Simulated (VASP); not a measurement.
# Gap, carriers and strain in KBr, part 6 of 7

Wanted: where the band edges of KBr lie, how heavy the carriers are and how strain moves the gap. The start is a computed cell from the Materials Project.

VASP 6.6.1, plane waves and PAW; the level of theory is named at each step.

So far, least gap on mesh and path (eV): step 3 (bands on a dense mesh, LDA) 3.48; step 5 (bands with spin-orbit coupling, LDA, spin-orbit coupling) 3.46; step 8 (bands on the mesh of the strain series, LDA) 3.48; step 10 (bands of the strained cell, strain hydrostatic -0.5 %, LDA) 3.53; step 12 (bands of the strained cell, strain hydrostatic 0.5 %, LDA) 3.44.

### Step 16. Bands of the strained cell, strain along x 0.5 %

Level of this step: LDA; plane waves and PAW (K_sv, Br) (VASP).

INCAR reads:

```
SYSTEM = KBr
PREC = Accurate
ENCUT = 400
EDIFF = 1E-06
NELM = 100
ISMEAR = 0
SIGMA = 0.02
LREAL = .FALSE.
ALGO = Normal
GGA = CA
NBANDS = 20
LORBIT = 11
LWAVE = .FALSE.
LCHARG = .FALSE.
KPAR = 4
ISIF = 2
```

POSCAR reads:

```
KBr
1.0
    4.0637164950      0.0000000000      0.0000000000
    0.0000000000      4.0434990000      0.0000000000
    0.0000000000      0.0000000000      4.0434990000
K Br
1 1
Direct
    0.0000000000      0.0000000000      0.0000000000
    0.5000000000      0.5000000000      0.5000000000
```

KPOINTS reads:

```
Automatic mesh
0
Gamma
8 8 8
0 0 0
```

KPOINTS_OPT reads:

```
Line mode
16
Line-mode
Reciprocal
  0.00000000   0.00000000   0.00000000 GAMMA
  0.00000000   0.00000000   0.50000000 X

  0.00000000   0.00000000   0.50000000 X
  0.00000000   0.50000000   0.50000000 M

  0.00000000   0.50000000   0.50000000 M
  0.00000000   0.00000000   0.00000000 GAMMA

  0.00000000   0.00000000   0.00000000 GAMMA
  0.50000000   0.00000000   0.00000000 Z

  0.50000000   0.00000000   0.00000000 Z
  0.50000000   0.00000000   0.50000000 R

  0.50000000   0.00000000   0.50000000 R
  0.50000000   0.50000000   0.50000000 A

  0.50000000   0.50000000   0.50000000 A
  0.50000000   0.00000000   0.00000000 Z

  0.00000000   0.00000000   0.50000000 X
  0.50000000   0.00000000   0.50000000 R

  0.00000000   0.50000000   0.50000000 M
  0.50000000   0.50000000   0.50000000 A
```

Potentials, in the order of the species: K_sv and Br (LDA family, release 64).

Command:

```bash
$ mpirun -np 4 vasp_std
```

The log of the run:

```text
[... set-up lines as in an earlier step ...]
 entering main loop
       N       E                     dE             d eps       ncg     rms          rms(c)
DAV:   1     0.885492086310E+02    0.88549E+02   -0.57147E+03  3016   0.579E+02
DAV:   2    -0.208029440155E+01   -0.90630E+02   -0.84967E+02  3812   0.181E+02
DAV:   3    -0.673271795356E+01   -0.46524E+01   -0.46249E+01  3784   0.341E+01
DAV:   4    -0.688817561431E+01   -0.15546E+00   -0.15531E+00  4456   0.578E+00
[...]
DAV:   9    -0.667894501972E+01    0.95490E-04   -0.35831E-04  4100   0.122E-01    0.672E-02
DAV:  10    -0.667896504467E+01   -0.20025E-04   -0.74561E-05  3476   0.585E-02    0.935E-03
DAV:  11    -0.667896499828E+01    0.46387E-07   -0.35182E-06  3948   0.962E-03
   1 F= -.66789650E+01 E0= -.66789650E+01  d E =-.299620E-37
 Start KPOINTS_OPT (optional k-point list driver)
k-point batch [1-75\144]
       N       E                     dE             ncg
DAV:   1    -0.571764345418E+04   -0.26295E+05     3000
DAV:   2    -0.126293045671E+05   -0.69117E+04     3816
DAV:   3    -0.129815991437E+05   -0.35229E+03     3856
DAV:   4    -0.129936213632E+05   -0.12022E+02     4396
DAV:   5    -0.129937177046E+05   -0.96341E-01     3764
DAV:   6    -0.129937198870E+05   -0.21824E-02     4432
DAV:   7    -0.129937198981E+05   -0.11068E-04     3680
DAV:   8    -0.129937198982E+05   -0.15159E-06     2384
k-point batch [76-144\144]
       N       E                     dE             ncg
DAV:   1    -0.363953771321E+04   -0.37618E+05     2760
DAV:   2    -0.950476941964E+04   -0.58652E+04     3656
DAV:   3    -0.979472966997E+04   -0.28996E+03     3504
DAV:   4    -0.980451595713E+04   -0.97863E+01     4152
DAV:   5    -0.980458391830E+04   -0.67961E-01     3452
DAV:   6    -0.980458525007E+04   -0.13318E-02     4164
DAV:   7    -0.980458525587E+04   -0.57987E-05     3152
DAV:   8    -0.980458525602E+04   -0.15561E-06     2420
```

Wall time 25 s (4 MPI ranks of Intel Xeon 6975P-C (Granite Rapids), shared host); peak memory 0.83 GiB.

From OUTCAR (step 16):

```text
  Total       -1.1666055     -1.0960464     -1.0960464      0.0000000      0.0000000      0.0000000
  in kB      -28.1317360    -26.4302601    -26.4302601      0.0000000      0.0000000      0.0000000
  external PRESSURE =     -26.9974187 kB  Pullay stress =       0.0000000 kB

  FREE ENERGIE OF THE ION-ELECTRON SYSTEM (eV)
  ---------------------------------------------------
  free  energy   TOTEN  =        -6.6789649983 eV

  energy  without entropy=       -6.6789649983  energy(sigma->0) =       -6.67896500

[... 3 parts as in an earlier step ...]

[... 1 further part left out ...]
[key lines of the parts left out:]
E-fermi :  -0.7692
```

Electronic bands along the path, in eV, zero at the valence-band top; v1 is the highest filled band, c1 the lowest empty one:

```
          point     v3     v2     v1    c1    c2    c3    c4
              Γ  -0.29  -0.27  -0.27  3.46  5.57  5.59  9.48
0.47 of the way  -1.20  -0.28  -0.25  4.55  5.98  6.58  9.34
              X  -2.02  -0.27  -0.24  6.12  6.89  7.33  8.70
0.47 of the way  -1.77  -0.83  -0.16  5.98  6.35  7.86  8.54
              M  -1.42  -1.42  -0.02  4.91  6.20  7.81  7.81
0.47 of the way  -1.30  -0.99  -0.20  5.53  6.30  7.58  8.44
              Γ  -0.29  -0.27  -0.27  3.46  5.57  5.59  9.48
0.47 of the way  -1.22  -0.26  -0.26  4.56  5.99  6.54  9.36
              Z  -2.02  -0.24  -0.24  6.12  6.88  7.30  8.70
0.47 of the way  -1.76  -0.84  -0.14  5.96  6.37  7.86  8.57
              R  -1.43  -1.42   0.00  4.89  6.23  7.85  7.86
0.47 of the way  -1.44  -1.43  -0.75  5.66  7.45  7.45  7.61
              A  -1.46  -1.46  -1.45  7.08  7.09  7.09  9.14
0.53 of the way  -1.62  -0.85  -0.75  6.31  6.85  7.24  8.21
              Z  -2.02  -0.24  -0.24  6.12  6.88  7.30  8.70
      jump to X  -2.02  -0.27  -0.24  6.12  6.89  7.33  8.70
0.53 of the way  -1.71  -0.96  -0.11  5.74  6.36  8.11  8.41
              R  -1.43  -1.42   0.00  4.89  6.23  7.85  7.86
      jump to M  -1.42  -1.42  -0.02  4.91  6.20  7.81  7.81
0.53 of the way  -1.44  -1.44  -0.90  5.87  7.36  7.36  7.87
              A  -1.46  -1.46  -1.45  7.08  7.09  7.09  9.14
```

Of the projections kept (K, Br), the largest for each band there; the rest of the weight can lie on other orbitals:

```
point       v3       v2       v1       c1      c2       c3       c4
    Γ  Br 0.99  Br 0.99  Br 0.99  Br 0.53  K 0.85   K 0.85   K 0.94
    X  Br 0.96  Br 0.99  Br 0.99   K 0.51  K 1.00  Br 0.58  Br 1.00
    M  Br 0.95  Br 0.95  Br 1.00   K 0.81  K 0.73   K 0.88   K 0.88
    Γ  Br 0.99  Br 0.99  Br 0.99  Br 0.53  K 0.85   K 0.85   K 0.94
    Z  Br 0.96  Br 0.99  Br 0.99   K 0.51  K 1.00  Br 0.58  Br 1.00
    R  Br 0.95  Br 0.95  Br 1.00   K 0.81  K 0.73   K 0.88   K 0.88
```

The electronic bands as a text plot (rows in eV, shown from -2.0 to 9.5 only):

```
    9.2 | ++++++ +     + +++ +++++++ +     ++++++++++ + ++     ++
    8.7 |     +++++   ++++       ++++ +     +  + +++++++ +     +
    8.3 |         +   ++             ++    +    +++     ++
    7.8 |        + +++ +            +  ++++               +++ +
    7.3 |    ++++       +       ++++      ++++++++  ++++     ++++
    6.8 |   ++++         +     + +++     +  + +++++++++         +
    6.4 |  ++  ++++++++++++   + + +++++++  +   ++++++++++++++  +
    5.9 | ++ ++  +     +  ++ +++ +        +             +     +
    5.4 |+        +   + +   +   +    ++                  +   +
    4.9 |   +      +++   +     +       +++                +++
    4.4 |  +              +
    4.0 | +                   +
    3.5 |+                 +++
    3.0 |
    2.5 |
    2.0 |
    1.6 |
    1.1 |
    0.6 |
    0.1 |         *****              ****                ***
   -0.3 |*********     **************    *         ******   *
   -0.8 | *     **      ***   *     *     *      **    **    **
   -1.3 |  **     ********     *     ************        ********
   -1.8 |    ******             ******           *********
         Γ    X     M       Γ     Z    R     A      Z|X   R|M   A
```

The path shows an indirect gap of 3.46 eV (valence top at R, conduction bottom at Γ). The least direct gap is 3.72 eV.

### Step 17. Deformation of the gap

This step: gap under strain, LDA; plane waves and PAW (VASP 6.6.1).

The slopes are differences of the gaps above.

No new run; the numbers come from the runs before.

Linear strain along the axis, or along all three; slopes differ where strain splits an edge or moves it to another point. Gap under strain:

```
     strain  gap at -0.5 % (eV)  gap unstrained (eV)  gap at +0.5 % (eV)  slope under compression (eV per unit strain)  slope under tension (eV per unit strain)
hydrostatic               3.525                3.481               3.438                                         -8.82                                      -8.5
    along x                3.48                3.481               3.459                                          0.26                                     -4.42
```

### Step 18. Orbitals for bands with HSE06

This step: PBE; plane waves and PAW (K_sv, Br) (VASP 6.6.1).

The hybrid starts from PBE orbitals, which saves many expensive cycles.

INCAR reads:

```
SYSTEM = KBr
PREC = Accurate
ENCUT = 400
EDIFF = 1E-05
NELM = 100
ISMEAR = 0
SIGMA = 0.02
LREAL = .FALSE.
ALGO = Normal
GGA = PE
NBANDS = 14
LORBIT = 11
LWAVE = .TRUE.
LCHARG = .FALSE.
KPAR = 4
```

Edit POSCAR of step 16 so:

```diff
@@ -2,3 +2,3 @@
 1.0
-    4.0637164950      0.0000000000      0.0000000000
+    4.0434990000      0.0000000000      0.0000000000
     0.0000000000      4.0434990000      0.0000000000
```

KPOINTS reads:

```
Automatic mesh
0
Gamma
4 4 4
0 0 0
```

Command:

```bash
$ mpirun -np 4 vasp_std
```

The log of the run:

```text
[banner, memory and clock lines left out]
running    4 mpi-ranks, on    1 nodes
 distrk:  each k-point on    1 cores,    4 groups
 distr:  one band on    1 cores,    1 groups

 POSCAR found type information on POSCAR K Br
 POSCAR found :  2 types and       2 ions
|                                                                             |
|               ----> ADVICE to this user running VASP <----                  |
|                                                                             |
|     You enforced a specific xc type in the INCAR file but a different       |
|     [... a line on the potential file left out ...]
|     I HOPE YOU KNOW WHAT YOU ARE DOING!                                     |
|                                                                             |

 LDA part: xc-table for (Slater+PW92), standard interpolation
 POSCAR, INCAR and KPOINTS ok, starting setup
 FFT: planning ... GRIDC
 FFT: planning ... GRID_SOFT
 FFT: planning ... GRID
 WAVECAR not read
 entering main loop
       N       E                     dE             d eps       ncg     rms          rms(c)
DAV:   1     0.827094087143E+02    0.82709E+02   -0.59021E+03   280   0.816E+02
DAV:   2    -0.163955531889E+01   -0.84349E+02   -0.80375E+02   378   0.238E+02
DAV:   3    -0.608031043772E+01   -0.44408E+01   -0.44272E+01   388   0.454E+01
DAV:   4    -0.625025506512E+01   -0.16994E+00   -0.16991E+00   410   0.822E+00
DAV:   5    -0.625216324211E+01   -0.19082E-02   -0.19082E-02   376   0.942E-01    0.264E+00
DAV:   6    -0.607894684389E+01    0.17322E+00   -0.15385E-01   340   0.221E+00    0.187E+00
DAV:   7    -0.604943026100E+01    0.29517E-01   -0.91499E-02   334   0.194E+00    0.857E-01
DAV:   8    -0.605239029177E+01   -0.29600E-02   -0.13785E-02   336   0.867E-01    0.112E-01
DAV:   9    -0.605255102813E+01   -0.16074E-03   -0.39833E-04   382   0.162E-01    0.792E-02
DAV:  10    -0.605271034066E+01   -0.15931E-03   -0.19825E-04   280   0.101E-01    0.179E-02
DAV:  11    -0.605271160675E+01   -0.12661E-05   -0.83956E-06   298   0.224E-02
   1 F= -.60527116E+01 E0= -.60527116E+01  d E =-.404478E-18
 writing wavefunctions
```

Elapsed: 3.2 s, on 4 MPI ranks; peak memory 0.57 GiB.

From OUTCAR (step 18):

```text
   k-points           NKPTS =     10   k-points in BZ     NKDIM =     10   number of bands    NBANDS=     14

   NELECT =      16.0000    total number of electrons

 E-fermi :  -0.5309

 k-point     1 :       0.0000    0.0000    0.0000
  band No.  band energies     occupation
    ...
      4     -12.7572      2.00000
      5     -12.7572      2.00000
      6      -0.9086      2.00000
      7      -0.9086      2.00000
      8      -0.9086      2.00000
      9       3.2135      0.00000
     10       5.2089      0.00000
     11       5.2089      0.00000
     12       8.9961      0.00000
     13       8.9961      0.00000
    ...

  Total       -0.0136662     -0.0136662     -0.0136662      0.0000000      0.0000000      0.0000000
  in kB       -0.3311973     -0.3311973     -0.3311973      0.0000000      0.0000000      0.0000000
  external PRESSURE =      -0.3311973 kB  Pullay stress =       0.0000000 kB

  FREE ENERGIE OF THE ION-ELECTRON SYSTEM (eV)
  ---------------------------------------------------
  free  energy   TOTEN  =        -6.0527116067 eV

  energy  without entropy=       -6.0527116067  energy(sigma->0) =       -6.05271161

[... 7 parts as in an earlier step ...]

[... 10 further parts left out ...]
```

The PAW data sets were made with LDA, a small mismatch for this functional.

A gap read on the k-mesh alone can miss the band edges.

This step gave:

```
bands                          : 14
irreducible k-points           : 10
symmetry operations            : 48
free energy (TOTEN)            : -6.053 eV
Fermi energy                   : -0.5309 eV
pressure                       : -0.03312 GPa
gap on the k-mesh              : 3.862 eV
least direct gap on the k-mesh : 4.122 eV
```

At this level the gap is 3.86 eV on the k-mesh of the self-consistent run, which can miss the band edges.

(Continued in part 7 of 7.)

[Lines on the potential files, build, host, timing and source positions are cut from VASP's logs without a mark.]

[Logs are printed without paths, hosts, clocks, repeated set-up lines and the standing remarks that a program may print on its own settings, such as how far it seeks lower states.]

[Hosts, paths, dates, database ids (printed as entryN), source tags and the programs' standing remarks are cut or masked in the printed files.]

[In band tables of VASP the shares of atoms and orbitals are scaled to a sum of 1 inside the atoms' spheres.]
